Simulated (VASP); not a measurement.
# MgAl2C2 (P-3m1) in VASP: a series of runs

The runs below take MgAl2C2 through G0W0 quasiparticle levels, with PBE.

All numbers are computed with VASP 6.6.1; they aren't measurements. Logs are shortened: lines on timing, memory, paths and dates and some standing lists are left out, and cuts for length are marked.

## Step 1: The crystal as given

Symmetry: P-3m1, No. 164, trigonal system. The conventional cell has a = 3.377 Å, b = 3.377 Å, c = 5.817 Å, α = 90.00°, β = 90.00°, γ = 120.00°. Al (site symmetry 3m) has 4 C at 2.06 to 2.08 Å as nearest neighbours. Mg (site symmetry -3m) is surrounded by 6 C at 2.49 Å. C (site symmetry 3m) has 4 Al at 2.06 to 2.08 Å as nearest neighbours.

## Step 2: G0W0 quasiparticle levels, PBE

File POSCAR:

```
MgAl2C2
1.0
    3.3770000000      0.0000000000      0.0000000000
   -1.6885000000      2.9245677886      0.0000000000
    0.0000000000      0.0000000000      5.8170000000
Al Mg C
2 1 2
Direct
    0.6666666667      0.3333333333      0.6227000000
    0.3333333333      0.6666666667      0.3773000000
    0.0000000000      0.0000000000      0.0000000000
    0.6666666667      0.3333333333      0.2654000000
    0.3333333333      0.6666666667      0.7346000000
```

File INCAR.step1:

```
SYSTEM = MgAl2C2
PREC = Accurate ; ENCUT = 450
EDIFF = 1E-8 ; ISMEAR = 0
SIGMA = 0.01 ; LREAL = .False.
LASPH = .True. ; NELM = 60
ALGO = Normal ; LWAVE = .True.
LCHARG = .False. ; GGA = PE
```

File INCAR.step2:

```
SYSTEM = MgAl2C2
PREC = Accurate ; ENCUT = 450
EDIFF = 1E-8 ; ISMEAR = 0
SIGMA = 0.01 ; LREAL = .False.
LASPH = .True. ; NELM = 1
ALGO = Exact ; LWAVE = .True.
LCHARG = .False. ; GGA = PE
NBANDS = 323 ; LOPTICS = .True.
ISTART = 1
```

File INCAR.step3:

```
SYSTEM = MgAl2C2
PREC = Accurate ; ENCUT = 450
EDIFF = 1E-8 ; ISMEAR = 0
SIGMA = 0.01 ; LREAL = .False.
LASPH = .True. ; ALGO = EVGW0
LWAVE = .False. ; LCHARG = .False.
GGA = PE ; NELMGW = 1
NBANDS = 323 ; ENCUTGW = 180
NOMEGA = 50 ; PRECFOCK = Fast
ISTART = 1 ; NBANDSGW = 16
```

File KPOINTS:

```
regular mesh
0
Gamma
  4 4 2
  0 0 0
```

Potentials or basis: VASP PAW PBE potentials, release 64 (Al_GW, Mg_GW, C_GW).

The run is started by

```bash
> cat potpaw_PBE.64/Al_GW/POTCAR potpaw_PBE.64/Mg_GW/POTCAR potpaw_PBE.64/C_GW/POTCAR > POTCAR
> cp INCAR.step1 INCAR
> mpirun -np 1 vasp_std > vasp.out
> cp INCAR.step2 INCAR
> mpirun -np 1 vasp_std > vasp.out
> cp INCAR.step3 INCAR
> mpirun -np 1 vasp_std > vasp.out
```

OUTCAR:

```text
SYSTEM = MgAl2C2
   PREC = Accurate
   ENCUT = 450
   EDIFF = 1E-8
   ISMEAR = 0
   LREAL = .False.
   LASPH = .True.
   GGA = PE
   NELMGW = 1
   ENCUTGW = 180
   PRECFOCK = Fast
   ISTART = 1

 ion  position               nearest neighbor table
   1  0.667  0.333  0.623-   5 2.06   5 2.06   5 2.06   4 2.08   2 2.42   2 2.42   2 2.42
   2  0.333  0.667  0.377-   4 2.06   4 2.06   4 2.06   5 2.08   1 2.42   1 2.42   1 2.42
   3  0.000  0.000  0.000-
   4  0.667  0.333  0.265-   2 2.06   2 2.06   2 2.06   1 2.08
   5  0.333  0.667  0.735-   1 2.06   1 2.06   1 2.06   2 2.08

  LATTYP: Found a hexagonal cell.
 ALAT       =     3.3770000000
 C/A-ratio  =     1.7225347942

  Lattice vectors:

 A1 = (   3.3770000000,   0.0000000000,   0.0000000000)
 A2 = (  -1.6885000000,   2.9245677886,   0.0000000000)
 A3 = (   0.0000000000,   0.0000000000,   5.8170000000)

Analysis of symmetry for initial positions (statically):
=====================================================================
 Subroutine PRICEL returns:
 Original cell was already a primitive cell.

 Routine SETGRP: Setting up the symmetry group for a
 hexagonal supercell.

 Subroutine GETGRP returns: Found 12 space group operations
 (whereof 12 operations were pure point group operations)
 out of a pool of 24 trial point group operations.

The static configuration has the point symmetry D_3d.

Analysis of symmetry for dynamics (positions and initial velocities):
=====================================================================
 Subroutine PRICEL returns:
 Original cell was already a primitive cell.

 Routine SETGRP: Setting up the symmetry group for a
 hexagonal supercell.

 Subroutine GETGRP returns: Found 12 space group operations
 (whereof 12 operations were pure point group operations)
 out of a pool of 24 trial point group operations.

The dynamic configuration has the point symmetry D_3d.

 Subroutine INISYM returns: Found 12 space group operations
 (whereof 12 operations are pure point group operations),
 and found     1 'primitive' translations

----------------------------------------------------------------------------------------

                                     Primitive cell

  volume of cell :      57.4502

  direct lattice vectors                    reciprocal lattice vectors
     3.377000000  0.000000000  0.000000000     0.296120817  0.170965434  0.000000000
    -1.688500000  2.924567789  0.000000000     0.000000000  0.341930867  0.000000000
     0.000000000  0.000000000  5.817000000     0.000000000  0.000000000  0.171909919

  length of vectors
     3.377000000  3.377000000  5.817000000     0.341930867  0.341930867  0.171909919

  position of ions in fractional coordinates (direct lattice)
     0.666666667  0.333333333  0.622700000
     0.333333333  0.666666667  0.377300000
     0.000000000  0.000000000  0.000000000
     0.666666667  0.333333333  0.265400000
     0.333333333  0.666666667  0.734600000

  ion indices of the primitive-cell ions
   primitive index   ion index
                 1           1
                 2           2
                 3           3
                 4           4
                 5           5

----------------------------------------------------------------------------------------

 KPOINTS: regular mesh

Automatic generation of k-mesh.
 Grid dimensions read from file:
 generate k-points for:    4    4    2

 Generating k-lattice:

  Cartesian coordinates                     Fractional coordinates (reciprocal lattice)
     0.074030204  0.042741358  0.000000000     0.250000000  0.000000000  0.000000000
     0.000000000  0.085482717  0.000000000     0.000000000  0.250000000  0.000000000
     0.000000000  0.000000000  0.085954960     0.000000000  0.000000000  0.500000000

  Length of vectors
     0.085482717  0.085482717  0.085954960

  Shift w.r.t. Gamma in fractional coordinates (k-lattice)
     0.000000000  0.000000000  0.000000000

 Subroutine IBZKPT returns following result:
 ===========================================

 Found      8 irreducible k-points:

 Following reciprocal coordinates:
            Coordinates               Weight
  0.000000  0.000000  0.000000      1.000000
  0.250000  0.000000  0.000000      6.000000
  0.500000  0.000000  0.000000      3.000000
  0.250000  0.250000  0.000000      6.000000
  0.000000  0.000000  0.500000      1.000000
  0.250000  0.000000  0.500000      6.000000
  0.500000  0.000000  0.500000      3.000000
  0.250000  0.250000  0.500000      6.000000
   k-points           NKPTS =      8   k-points in BZ     NKDIM =     32   number of bands    NBANDS=    323
   number of dos      NEDOS =    301   number of ions     NIONS =      5
   total plane-waves  NPLWV =  23040
   dimension x,y,z NGX =    24 NGY =   24 NGZ =   40
   dimension x,y,z NGXF=    48 NGYF=   48 NGZF=   80
   ions per type =               2   1   2
   NGX,Y,Z   is equivalent  to a cutoff of  11.81, 11.81, 11.43 a.u.
   NGXF,Y,Z  is equivalent  to a cutoff of  23.63, 23.63, 22.86 a.u.
 SYSTEM =  MgAl2C2
   PREC   = accura    normal or accurate (medium, high low for compatibility)
   ISTART =      1    job   : 0-new  1-cont  2-samecut
   ICHARG =      0    charge: 1-file 2-atom 10-const
   ISPIN  =      1    spin polarized calculation?
   LNONCOLLINEAR =      F non collinear calculations
   LSORBIT =      F    spin-orbit coupling
   LASPH  =      T    aspherical Exc in radial PAW
   ENCUT  =  450.0 eV  33.07 Ry    5.75 a.u.   5.84  5.84 10.06*2*pi/ulx,y,z
   NELM   =     60;   NELMIN=  2; NELMDL=  0     # of ELM steps
   EDIFF  = 0.1E-07   stopping-criterion for ELM
   LREAL  =      F    real-space projection
   EDIFFG = 0.1E-06   stopping-criterion for IOM
   NSW    =      0    number of steps for IOM
   IBRION =     -1    ionic relax: 0-MD 1-quasi-New 2-CG
   NFREE  =      0    steps in history (QN), initial steepest desc. (CG)
   ISIF   =      0    stress and relaxation
   ISYM   =      3    0-nonsym 1-usesym 2-fastsym
   POTIM  = 0.5000    time-step for ionic-motion
   TEBEG  =    0.0;   TEEND  =   0.0 temperature during run
   PSTRESS=    0.0 pullay stress
   NELECT =      16.0000    total number of electrons
   NUPDOWN=      -1.0000    fix difference up-down
   EMIN   =  10.00;   EMAX   =-10.00  energy-range for DOS
   EFERMI =   0.00;   METHOD = LEGACY
   ISMEAR =     0;   SIGMA  =   0.01  broadening in eV -4-tet -1-fermi 0-gaus
   EFERMI_NEDOS =   21; number of points for ismear=-14 and -15
   IALGO  =     38    algorithm
   IMIX   =      4    mixing-type and parameters
     AMIX     =   0.40;   BMIX     =  1.00
     AMIX_MAG =   1.60;   BMIX_MAG =  1.00
  volume/ion in A,a.u.               =      11.49        77.54
  Fermi-wavevector in a.u.,A,eV,Ry     =   1.069098  2.020302 15.551061  1.142971
  Thomas-Fermi vector in A             =   2.204767
   LORBIT       =      0    0 simple, 1 ext, 2 COOP (PROOUT), +10 PAW based schemes
   GGA     = PE    functional components
   LHFCALC =     T    Hartree Fock is set to
   PRECFOCK=fast      Normal, Fast or Accurate (Low or Medium for compatibility)
   ENCUT4O =  -1.0   cutoff for four orbital integrals eV
   NKREDX  =     1    reduce k-point grid by
   NKREDY  =     1    reduce k-point grid by
   NKREDZ  =     1    reduce k-point grid by
   AEXX    =    1.0000 exact exchange contribution
   HFSCREEN=    0.0000 screening length (either q_TF or 0.3 A-1)
   HFSCREENC=   0.0000 screening length for correlation (either q_TF or 0.3 A-1)
   ENCUTFOCK=  -1.0 apply spherical cutoff to Coloumb kernel
   IVDW    =     0    specifies the selected vdW correction
   LEPSILON=     F    determine dielectric tensor
   LRPA    =     F    only Hartree local field effects (RPA)
   LRPAFORCE           =     F    calculate RPA forces
   ENCUTGW             = 180.0    cutoff for response function in eV
   ENCUTGWSOFT         = 144.0    soft cutoff for Coulomb kernel in GW response function in eV
   ENCUTLF             =  -1.0    cutoff for local field effects
   NELMGW              =     1    number of iterations in solving QP/BSE equation
   NELMHF              =     1    number of iterations in the inner HF iteration
   NKREDLFX            =     1    NKREDLFY  =   1   NKREDLFZ  =   1
 non-spin polarized calculation
 Gauss-broadening in eV      SIGMA  =   0.01
  energy-cutoff  :      450.00
  volume of cell :       57.45
 maximum number of plane-waves:      1275
 NGX is ok and might be reduce to    24
  NGX = 14; NGY = 14; NGZ = 24
   NGX = 11   NGY = 11   NGZ = 21
 maximum number of plane-waves:       325

 QP shifts <psi_nk| G(iteration)W_0 |psi_nk>: iteration 1
 for sc-GW calculations column KS-energies equals QP-energies in previous step
 and V_xc(KS)=  KS-energies - (<T + V_ion + V_H > + <T+V_H+V_ion>^1  + <V_x>^1)

 k-point   1 :       0.0000    0.0000    0.0000
  band No.  KS-energies  QP-energies   sigma(KS)   V_xc(KS)     V^pw_x(r,r')   Z            occupation Imag(sigma)

      1      -7.4830      -8.3432     -13.4382     -12.2031     -20.4116       0.6964       2.0000       1.2623
      2      -4.7367      -5.5634     -14.4121     -13.2390     -20.7489       0.7048       2.0000       0.9009
      3      -0.5376      -1.2981     -11.8075     -10.7441     -15.7112       0.7151       2.0000       0.2959
      4       4.9517       4.2802     -14.3756     -13.4857     -16.4158       0.7546       2.0000       0.0475
      5       4.9517       4.2802     -14.3756     -13.4857     -16.4158       0.7546       2.0000       0.0475
      6       5.4160       4.8261     -14.1562     -13.3789     -15.7174       0.7589       2.0000       0.0363
[... 8 lines left out ...]
     15      13.7417      14.2002     -10.3895     -10.9925      -5.1488       0.7603       0.0000      -0.1356
     16      14.5594      15.0192     -11.9073     -12.5471      -5.5840       0.7188       0.0000      -0.2534

 k-point   2 :       0.2500    0.0000    0.0000
  band No.  KS-energies  QP-energies   sigma(KS)   V_xc(KS)     V^pw_x(r,r')   Z            occupation Imag(sigma)

      1      -6.6398      -7.4579     -13.6026     -12.4161     -20.3450       0.6895       2.0000       1.1174
      2      -4.1940      -5.0108     -14.6957     -13.5393     -20.8723       0.7064       2.0000       0.8099
      3       0.3582      -0.3985     -11.9917     -10.9454     -15.4868       0.7232       2.0000       0.2193
      4       1.7359       0.9733     -13.0078     -11.9690     -15.9376       0.7342       2.0000       0.1240
      5       3.3347       2.6259     -13.8585     -12.9022     -16.2676       0.7412       2.0000       0.0678
      6       4.0206       3.2971     -13.8583     -12.8902     -16.1397       0.7474       2.0000       0.0560
[... 8 lines left out ...]
     15      14.6067      15.1641     -11.7385     -12.4954      -5.8745       0.7364       0.0000      -0.1932
     16      14.9144      15.2992      -9.6266     -10.1316      -4.1122       0.7619       0.0000      -0.1993
[... 88 lines left out ...]
      5       3.5794       2.8352     -13.7406     -12.7422     -16.1448       0.7454       2.0000       0.0614
      6       3.9816       3.3005     -13.7410     -12.8259     -15.8973       0.7443       2.0000       0.0534
[... 8 lines left out ...]
     15      15.8334      16.4362     -11.8509     -12.6830      -5.3973       0.7244       0.0000      -0.2788
     16      16.4513      16.8545      -9.0020      -9.5295      -3.4304       0.7644       0.0000      -0.2810

 k-point   8 :       0.2500    0.2500    0.5000
  band No.  KS-energies  QP-energies   sigma(KS)   V_xc(KS)     V^pw_x(r,r')   Z            occupation Imag(sigma)

      1      -5.0216      -5.8365     -14.2834     -13.1234     -20.5302       0.7025       2.0000       0.8638
      2      -3.9997      -4.8123     -14.7934     -13.6474     -20.9272       0.7090       2.0000       0.7877
      3       0.2251      -0.5476     -12.4675     -11.3967     -15.9935       0.7216       2.0000       0.2126
      4       0.7542      -0.0237     -12.8676     -11.7916     -16.2663       0.7229       2.0000       0.1788
      5       1.8927       1.1364     -12.8474     -11.8184     -15.6938       0.7350       2.0000       0.1141
      6       3.0274       2.2932     -12.9538     -11.9652     -15.3983       0.7426       2.0000       0.0714
[... 8 lines left out ...]
     15      14.6037      15.1159     -10.8514     -11.5331      -5.2239       0.7513       0.0000      -0.1755
     16      14.8929      15.2524      -9.7994     -10.2734      -4.2019       0.7583       0.0000      -0.2062
```

Run time: 5.9 min. Hardware: 1 thread of Intel Xeon Platinum 8488C (Sapphire Rapids), shared host; peak memory 0.55 GiB.

Results:

```yaml
Band_gap_on_the_k_mesh_mean-field_level: 1.67 eV, indirect (least direct gap 2.63 eV)
Quasiparticle_gap: 2.44 eV
Least_direct_quasiparticle_gap: 3.46 eV
```

Caveat: the k mesh is coarse (spacing up to 0.54 Å⁻¹), so the values aren't converged; bands, screening cutoff and mesh are small and nothing is extrapolated, so the quasiparticle values aren't converged. A k mesh can miss the band edges.

(Continued in part 2 of 2.)
